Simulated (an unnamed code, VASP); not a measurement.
# Cross-check of CaSe between VASP and the unnamed code

Wanted: the spread between two codes on one cell, functional and k mesh. The cell is taken from a series of VASP runs on this material, whose earlier steps may have relaxed, scaled or displaced it; both programs get it as it stands. Other levels of theory on this material are compared in a session of their own.

Calculated with the unnamed code; plane waves, with VASP 6.6.1 beside it; band structure at PBE, band structure at LDA and band structure at r2SCAN, spin-orbit coupling.

**1. Set-up**

Symmetry: Fm-3m, No. 225, cubic system. The conventional cell has a = 5.940 Å, b = 5.940 Å, c = 5.940 Å, α = 90.00°, β = 90.00°, γ = 90.00°. Nearest to Se lie 6 Ca at 2.97 Å. Ca has 6 Se at 2.97 Å nearest. Farther neighbours and most contacts between anions are not listed.

**2. The unnamed code: band structure, PBE**

The unnamed code runs on its default PAW (the set named soft_2) files.

Levels along a path test the potential and the projectors away from the mesh points.

input.yaml reads:

```yaml
crystal:
  lattice:
    - [0.0, 2.9702381052, 2.9702381052]
    - [2.9702381052, 0.0, 2.9702381052]
    - [2.9702381052, 2.9702381052, 0.0]
  atoms:
    - { symbol: Se, position: [0.5, 0.5, 0.5] }
    - { symbol: Ca, position: [0.0, 0.0, 0.0] }
hamiltonian:
  xc: pbe
  pseudopotentials: { kind: paw }
kpoints:
  mp_grid: { grid: [6, 6, 6] }
  band_path:
    path:
      - [0.0, 0.0, 0.0]
      - [0.16667, 0.0, 0.16667]
      - [0.33333, 0.0, 0.33333]
      - [0.5, 0.0, 0.5]
      - [0.5, 0.08333, 0.58333]
      - [0.5, 0.19444, 0.69444]
      - [0.5, 0.25, 0.75]
      - [0.45833, 0.29167, 0.75]
      - [0.40278, 0.34722, 0.75]
      - [0.375, 0.375, 0.75]
      - [0.20833, 0.20833, 0.41667]
      - [0.08333, 0.08333, 0.16667]
      - [0.0, 0.0, 0.0]
      - [0.22222, 0.22222, 0.22222]
      - [0.38889, 0.38889, 0.38889]
      - [0.51389, 0.47222, 0.51389]
      - [0.55556, 0.38889, 0.55556]
      - [0.61111, 0.27778, 0.61111]
      - [0.61111, 0.25, 0.63889]
      - [0.56944, 0.25, 0.68056]
      - [0.51389, 0.25, 0.73611]
      - [0.5, 0.27778, 0.72222]
      - [0.5, 0.38889, 0.61111]
      - [0.5, 0.47222, 0.52778]
      - [0.48611, 0.48611, 0.52778]
      - [0.43056, 0.43056, 0.63889]
      - [0.38889, 0.38889, 0.72222]
      - [0.59722, 0.19444, 0.59722]
      - [0.55556, 0.11111, 0.55556]
      - [0.5, 0.0, 0.5]
    npoints: 1
scf:
  occupations: { method: gaussian, width: 0.03 }
  n_extra_bands: 7
output:
  forces: true
  stress: true
  eigenvalues: true
  write_density: true
  write_potential: true
  elf: true
  volumetric_format: npy
```

On the command line:

```sh
> dft run input.yaml --threads 2 --pin off --max-ram 4608MiB --backend cpu --events-out ev --progress --plain --runs-dir out
```

Numbers of over 12 decimals in the logs are rounded to 6 here.

The log of the run:

```text
scf.n_extra_bands = 7 over 13 filled bands (N_el = 26.0): the run solves 20 bands
Engine: dft, aarch64-unknown-linux-gnu
Pseudopotentials: kind: paw
Pseudopotential: Se, paw, valence charge 16, recommended cutoff 420 eV (normal), Se.paw
Pseudopotential: Ca, paw, valence charge 10, recommended cutoff 420 eV (normal), Ca.paw
Functional definition: PBE
  parameter kappa = 0.804
  parameter beta = 0.066725
  exchange = pbe_x(kappa = kappa, mu = beta*pi^2/3)
  correlation = pbe_c(beta = beta)
Crystal: 2 atoms, lattice volume = 52.409 Å³
Basis set: ecut = 420 eV, 965 PW (Γ), exchange–correlation on 60×60×60 points (8 copies of the dense FFT grid, shifted against one another)
Bands: 20, of which v1, the nominal top of the filled ones, is band 13 counted from 1 (12 counted from 0)
Symmetry: 48 space group operations
Space group: Fm-3m (ITA 225), of the structure as read, at distance tolerance 3.7e-5 Å
k-points: 16 of 216
Non-local potential: Se, projectors of the file, l = 0: 2, l = 1: 2, l = 2: 3, l = 3: 1
Non-local potential: Ca, projectors of the file, l = 0: 3, l = 1: 2, l = 2: 2
PAW form: soft (Blöchl's): semilocal exchange-correlation on the pseudo side does not see the compensation charge
PAW one-centre angular grid: Se, 590 points (default); XC on 64 Gauss nodes
PAW one-centre angular grid: Ca, 110 points (default); XC on 64 Gauss nodes
Initial density: superposition of atomic densities (neutral atoms: chi_scale 0, normalization atom), corrected by the library's trained network
Initial wavefunctions: pseudopotential atomic-orbital guess
Functional: x = pbe(κ = 0.804, μ = 0.219515), c = pbe(β = 0.066725)
SCF iter   1: F=—  HF=-7290.001561 eV  |F-HF|=—  |Δ(HF+E_count)|=         —  Δρ=4.79e-4  dr2=1.06e-4  ethr=1.77e-3  ⟨swp⟩=7.1  Hψ=1854  notcnv=0  defer=5
preconditioner: auto → none  [insulator: Δε(μ)=2.053 eV  Ē_g=9.877 eV  σ=0.030 eV  W_gap=1.00  n_scr=14 (ndim 8)  ℏωp=14.5 eV  f_vac=0.002  D(μ)=0.00/eV (n_scr^D=0)  ε∞_Penn≈3.2]
SCF iter   2: F=—  HF=-7290.001617 eV  |F-HF|=—  |Δ(HF+E_count)|=   5.61e-5  Δρ=4.10e-4  dr2=1.74e-4  ethr=4.09e-7  ⟨swp⟩=2.5  Hψ=672  notcnv=0  defer=12
SCF iter   3: F=—  HF=-7290.001586 eV  |F-HF|=—  |Δ(HF+E_count)|=   3.08e-5  Δρ=1.35e-4  dr2=5.19e-6  ethr=4.09e-7  ⟨swp⟩=3.0  Hψ=506  notcnv=0  defer=12
SCF iter   4: F=—  HF=-7290.001600 eV  |F-HF|=—  |Δ(HF+E_count)|=   1.30e-5  Δρ=8.67e-5  dr2=3.93e-6  ethr=2.00e-8  ⟨swp⟩=2.0  Hψ=347  notcnv=0  defer=12
SCF iter   5: F=—  HF=-7290.001601 eV  |F-HF|=—  |Δ(HF+E_count)|=   1.37e-6  Δρ=2.62e-5  dr2=5.42e-7  ethr=1.51e-8  ⟨swp⟩=2.1  Hψ=358  notcnv=0  defer=12
SCF iter   6: F=-7290.001601 eV  HF=-7290.001601 eV  |F-HF|=6.03e-8  |Δ(HF+E_count)|=   9.13e-8  Δρ=7.25e-6  dr2=5.97e-8  ethr=3.85e-10  ⟨swp⟩=9.1  Hψ=2148  notcnv=0
SCF 1 converged in 6 iterations: F = -7290.001601 eV  dr2 = 5.97e-8
  greatest PAW one-centre occupation: 1.000 electrons in one spin orbital (limit 2), on the Se atom at site 0 (counted from 0), in its partial waves of l = 2
NSCF: frozen V_eff on 30 k-points
SCF converged after 6 iterations
Free energy (F): -7290.001601 eV
Harris-Foulkes:  -7290.001601 eV  (|F-HF|=6.03e-8)
Internal energy: -7290.001601 eV  (E = F + TS)
E sigma→0 (E₀):  -7290.001601 eV
Fermi energy:    7.962432 eV
--- Per-component energies (eV) ---
  E_band       = -514.657829
  E_kinetic    = 398.321955
  E_local      = -3220.378757  (includes V_loc(G=0)·N_el)
  E_nonlocal   = -533.238482
  E_hartree    = 1478.324771
  E_xc         = -243.121382
  E_vxc        = -271.592101  (∫ρ·V_xc dr)
  E_paw        = -2769.038980  (= ΣΔE_a)
  E_vpaw       = 155.588125  (= ΣTr[D̂ρ^β])
  E_aug_tail   = -0.000594  (compensation charges beyond the density's cutoff)
  E_ewald      = -2400.870131
  E_smearing   = -0.000000  (= −TS)
  E_closure    = -0.000000  (closes the sum)
  Σ components = -7290.001601   (vs F -7290.001601, Δ=0.00e0)
--- Forces (eV/Å), atoms counted from 1 ---
  atom   1  Se     0.00000000    -0.00000000     0.00000000
  atom   2  Ca    -0.00000000    -0.00000000     0.00000000
  max |Σ_I F_I| component: 2.24e-30 eV/Å
--- Stress (GPa, compression-positive) ---
        0.442045      -0.000000       0.000000
        0.000000       0.442045      -0.000000
        0.000000       0.000000       0.442045
  P = ⅓ Tr σ = 0.4420 GPa (4.420 kbar)
--- Band table (eV; the first three rows and the last of 16) ---
  k-point 0: bands = [... 9 lower, -4.8222, 6.9311, 6.9311, 6.9311, 10.2094, 10.6461, 10.6461, 10.6461, ... 3 higher]
  k-point 1: bands = [... 9 lower, -4.6683, 5.7646, 6.5543, 6.5543, 10.5533, 10.9950, 10.9950, 11.6814, ... 3 higher]
  k-point 2: bands = [... 9 lower, -4.3355, 4.2938, 5.9926, 5.9926, 10.8658, 11.7992, 11.7992, 12.9673, ... 3 higher]
  k-point 15: bands = [... 9 lower, -4.1967, 4.6839, 5.3808, 5.4495, 10.2601, 12.0794, 12.2522, 12.6885, ... 3 higher]
```

Run time: 1.1 s. Hardware: 2 threads of Arm Neoverse V1, shared host; peak memory 0.29 GiB.

In the SCF lines HF is the Harris–Foulkes energy and dr2 the Hartree energy of the density residual, in eV; the loop may stop once dr2 is under the threshold and the program's other checks hold. Hψ counts applications of the Hamiltonian.

**3. VASP: band structure, PBE**

The same cell, functional, mesh and smearing now go to VASP, with its own data sets and cutoff.

Lines of VASP's logs that name or quote its potential files are left out.

INCAR reads:

```
SYSTEM = CaSe
PREC = Accurate
ENCUT = 350
EDIFF = 1E-06
NELM = 100
ISMEAR = 0
SIGMA = 0.03
LREAL = .FALSE.
ALGO = Normal
GGA = PE
NBANDS = 20
LORBIT = 11
LWAVE = .FALSE.
LCHARG = .FALSE.
KPAR = 4
LASPH = .TRUE.
```

POSCAR reads:

```
CaSe
1.0
    0.0000000000      2.9702381052      2.9702381052
    2.9702381052      0.0000000000      2.9702381052
    2.9702381052      2.9702381052      0.0000000000
Se Ca
1 1
Direct
    0.5000000000      0.5000000000      0.5000000000
    0.0000000000      0.0000000000      0.0000000000
```

KPOINTS reads:

```
Automatic mesh
0
Gamma
6 6 6
0 0 0
```

KPOINTS_OPT reads:

```
Line mode
10
Line-mode
Reciprocal
  0.00000000   0.00000000   0.00000000 GAMMA
  0.50000000   0.00000000   0.50000000 X

  0.50000000   0.00000000   0.50000000 X
  0.50000000   0.25000000   0.75000000 W

  0.50000000   0.25000000   0.75000000 W
  0.37500000   0.37500000   0.75000000 K

  0.37500000   0.37500000   0.75000000 K
  0.00000000   0.00000000   0.00000000 GAMMA

  0.00000000   0.00000000   0.00000000 GAMMA
  0.50000000   0.50000000   0.50000000 L

  0.50000000   0.50000000   0.50000000 L
  0.62500000   0.25000000   0.62500000 U

  0.62500000   0.25000000   0.62500000 U
  0.50000000   0.25000000   0.75000000 W

  0.50000000   0.25000000   0.75000000 W
  0.50000000   0.50000000   0.50000000 L

  0.50000000   0.50000000   0.50000000 L
  0.37500000   0.37500000   0.75000000 K

  0.62500000   0.25000000   0.62500000 U
  0.50000000   0.00000000   0.50000000 X
```

PAW data sets: Se and Ca_sv (PBE family, release 64).

On the command line:

```sh
> mpirun -np 4 vasp_std
```

The log of the run:

```text
[banner, memory and clock lines left out]
running    4 mpi-ranks, on    1 nodes
 distrk:  each k-point on    1 cores,    4 groups
 distr:  one band on    1 cores,    1 groups

 POSCAR found type information on POSCAR SeCa
 POSCAR found :  2 types and       2 ions
 LDA part: xc-table for (Slater+PW92), standard interpolation
 POSCAR, INCAR and KPOINTS ok, starting setup
 FFT: planning ... GRIDC
 FFT: planning ... GRID_SOFT
 FFT: planning ... GRID
 WAVECAR not read
 entering main loop
       N       E                     dE             d eps       ncg     rms          rms(c)
DAV:   1     0.965030729939E+02    0.96503E+02   -0.57873E+03   640   0.553E+02
DAV:   2    -0.561472544913E+01   -0.10212E+03   -0.96472E+02   772   0.177E+02
DAV:   3    -0.951449200004E+01   -0.38998E+01   -0.38605E+01   788   0.336E+01
DAV:   4    -0.962791253365E+01   -0.11342E+00   -0.11323E+00   920   0.489E+00
DAV:   5    -0.962849889089E+01   -0.58636E-03   -0.58635E-03   768   0.343E-01    0.426E+00
DAV:   6    -0.948838308915E+01    0.14012E+00   -0.11407E-01   712   0.167E+00    0.251E+00
DAV:   7    -0.948203109825E+01    0.63520E-02   -0.76580E-02   820   0.142E+00    0.846E-01
DAV:   8    -0.948608802804E+01   -0.40569E-02   -0.87660E-03   732   0.595E-01    0.151E-01
DAV:   9    -0.948604962145E+01    0.38407E-04   -0.40258E-04   748   0.188E-01    0.495E-02
DAV:  10    -0.948622398593E+01   -0.17436E-03   -0.17553E-04   776   0.681E-02    0.247E-02
DAV:  11    -0.948623113881E+01   -0.71529E-05   -0.20334E-05   744   0.283E-02    0.119E-02
DAV:  12    -0.948623040949E+01    0.72932E-06   -0.12626E-06   700   0.552E-03
   1 F= -.94862304E+01 E0= -.94862304E+01  d E =-.886102E-38
 Start KPOINTS_OPT (optional k-point list driver)
k-point batch [1-16\100]
       N       E                     dE             ncg
DAV:   1    -0.150827391271E+04   -0.64042E+04      640
DAV:   2    -0.308506133241E+04   -0.15768E+04      764
DAV:   3    -0.313823001059E+04   -0.53169E+02      800
DAV:   4    -0.313973081254E+04   -0.15008E+01      920
DAV:   5    -0.313973631931E+04   -0.55068E-02      752
DAV:   6    -0.313973639726E+04   -0.77947E-04      924
DAV:   7    -0.313973639752E+04   -0.25924E-06      620
[...]
k-point batch [97-100\100]
       N       E                     dE             ncg
DAV:   1     0.520447165490E+04   -0.21572E+04      160
DAV:   2     0.481314931259E+04   -0.39132E+03      196
DAV:   3     0.479975319152E+04   -0.13396E+02      220
DAV:   4     0.479929577957E+04   -0.45741E+00      208
DAV:   5     0.479929463622E+04   -0.11434E-02      220
DAV:   6     0.479929462079E+04   -0.15433E-04      204
DAV:   7     0.479929462076E+04   -0.29789E-07      176
```

OUTCAR, selected parts (step 3):

```text
ion  position               nearest neighbor table
   1  0.500  0.500  0.500-   2 2.97   2 2.97   2 2.97   2 2.97   2 2.97   2 2.97
   2  0.000  0.000  0.000-   1 2.97   1 2.97   1 2.97   1 2.97   1 2.97   1 2.97

  LATTYP: Found a face centered cubic cell.
 ALAT       =     5.9404762104

 Subroutine GETGRP returns: Found 48 space group operations
 (whereof 48 operations were pure point group operations)

The static configuration has the point symmetry O_h .

 Found     16 irreducible k-points:

   k-points           NKPTS =     16   k-points in BZ     NKDIM =     16   number of bands    NBANDS=     20

   dimension x,y,z NGX =    28 NGY =   28 NGZ =   28
   dimension x,y,z NGXF=    56 NGYF=   56 NGZF=   56

   ENCUT  =  350.0 eV  25.72 Ry    5.07 a.u.   6.41  6.41  6.41*2*pi/ulx,y,z

   NELECT =      16.0000    total number of electrons

 k-points in reciprocal lattice and weights: Automatic mesh
   0.00000000  0.00000000  0.00000000       0.005
   0.16666667  0.00000000  0.00000000       0.037
   0.33333333  0.00000000  0.00000000       0.037
   0.50000000  0.00000000  0.00000000       0.019
   0.16666667  0.16666667  0.00000000       0.028
   0.33333333  0.16666667  0.00000000       0.111
   0.50000000  0.16666667  0.00000000       0.111
  -0.33333333  0.16666667  0.00000000       0.111
  -0.16666667  0.16666667  0.00000000       0.056
[...]
-0.33333333  0.33333333  0.16666667       0.111
  -0.33333333  0.50000000  0.16666667       0.056

 average (electrostatic) potential at core
       1 -54.2121       2 -46.2992

 E-fermi :   2.6275

 k-point     1 :       0.0000    0.0000    0.0000
  band No.  band energies     occupation
    ...
      4     -18.4203      2.00000
      5      -9.3942      2.00000
      6       2.3604      2.00000
      7       2.3604      2.00000
      8       2.3604      2.00000
      9       5.6340      0.00000
     10       6.0703      0.00000
     11       6.0703      0.00000
     12       6.0703      0.00000
     13       6.6273      0.00000
    ...

 k-point     2 :       0.1667    0.0000    0.0000
  band No.  band energies     occupation
    ...
      4     -18.4223      2.00000
      5      -9.2394      2.00000
      6       1.1910      2.00000
      7       1.9813      2.00000
      8       1.9813      2.00000
      9       5.9773      0.00000
     10       6.4204      0.00000
     11       6.4204      0.00000
     12       7.1075      0.00000
     13       7.3070      0.00000
    ...

 k-point     3 :       0.3333    0.0000    0.0000
  band No.  band energies     occupation
    ...
      4     -18.4260      2.00000
      5      -8.9044      2.00000
      6      -0.2829      2.00000
      7       1.4169      2.00000
      8       1.4169      2.00000
      9       6.2904      0.00000
     10       7.2277      0.00000
     11       7.2277      0.00000
     12       8.3958      0.00000
     13       8.7318      0.00000
    ...

  Total        0.1803382      0.1803382      0.1803382     -0.0000000      0.0000000     -0.0000000
  in kB        5.5130838      5.5130838      5.5130838     -0.0000000      0.0000000     -0.0000000
  external PRESSURE =       5.5130838 kB  Pullay stress =       0.0000000 kB

  energy-cutoff  :      350.00
  volume of cell :       52.41
      direct lattice vectors                 reciprocal lattice vectors
     0.000000000  2.970238105  2.970238105    -0.168336673  0.168336673  0.168336673
     2.970238105  0.000000000  2.970238105     0.168336673 -0.168336673  0.168336673
     2.970238105  2.970238105  0.000000000     0.168336673  0.168336673 -0.168336673

 POSITION                                       TOTAL-FORCE (eV/Angst)
 -----------------------------------------------------------------------------------
      2.97024      2.97024      2.97024         0.000000     -0.000000      0.000000
      0.00000      0.00000      0.00000        -0.000000      0.000000     -0.000000
 -----------------------------------------------------------------------------------
    total drift:                                0.000000      0.000000      0.000000

  FREE ENERGIE OF THE ION-ELECTRON SYSTEM (eV)
  ---------------------------------------------------
  free  energy   TOTEN  =        -9.4862304095 eV

  energy  without entropy=       -9.4862304095  energy(sigma->0) =       -9.48623041

 total charge
# of ion       s       p       d       tot
------------------------------------------
    1        1.430   2.488   0.005   3.924
    2        2.032   5.851   0.236   8.119
--------------------------------------------------
tot          3.462   8.340   0.241  12.043

[... 3 further parts left out ...]
```

The run ends at a pressure of 0.55 GPa.

**4. Comparison**

Known differences besides the potentials themselves: the data sets hold 26 valence electrons in the unnamed code (default PAW (the set named soft_2) files) and 16 in VASP; the cutoff is 420 eV in the unnamed code and 350 eV in VASP. Total energies have different zeros and are not compared.

Compared:

```tsv
quantity	unnamed code	VASP	difference
pressure (GPa)	0.44	0.55	-0.11
gap over the path points (eV)	2.063	2.053	+0.010
```

Levels at points of the path, from each program's valence-band top (eV; 3 filled, then empty):

```tsv
k (reciprocal lattice)	unnamed code	VASP
0.000 0.000 0.000	0.00 0.00 0.00 3.28 3.71 3.71	0.00 0.00 0.00 3.27 3.71 3.71
0.167 0.000 0.167	-1.41 -0.35 -0.35 3.18 4.03 4.44	-1.41 -0.36 -0.36 3.17 4.03 4.44
0.333 0.000 0.333	-2.42 -0.78 -0.78 2.38 4.81 4.84	-2.42 -0.78 -0.78 2.37 4.81 4.83
0.500 0.000 0.500	-2.48 -0.92 -0.92 2.06 5.01 5.02	-2.49 -0.92 -0.92 2.05 5.00 5.02
0.500 0.083 0.583	-2.43 -1.13 -1.12 2.44 5.05 5.52	-2.43 -1.13 -1.13 2.43 5.05 5.52
0.500 0.194 0.694	-2.16 -1.69 -1.57 3.68 5.05 5.18	-2.16 -1.70 -1.57 3.67 5.05 5.18
0.500 0.250 0.750	-1.95 -1.95 -1.64 4.39 4.39 5.21	-1.95 -1.95 -1.65 4.39 4.39 5.21
0.458 0.292 0.750	-2.10 -1.92 -1.46 3.87 4.90 5.29	-2.10 -1.93 -1.47 3.86 4.90 5.29
0.403 0.347 0.750	-2.21 -2.00 -1.14 3.36 5.48 5.58	-2.21 -2.00 -1.15 3.35 5.48 5.58
0.375 0.375 0.750	-2.22 -2.01 -1.09 3.29 5.63 5.68	-2.23 -2.02 -1.09 3.28 5.63 5.68
```

Among the levels compared at these points, filled levels agree within 7 meV and empty ones within 11 meV.

[end of part 1 of 2]

[Lines on the potential files, build, host, timing and source positions are cut from VASP's logs without a mark.]

[Logs are printed without paths, hosts, clocks, repeated set-up lines and the standing remarks that a program may print on its own settings, such as how far it seeks lower states.]

[Hosts, paths, dates, database ids (printed as entryN), source tags and the programs' standing remarks are cut or masked in the printed files.]
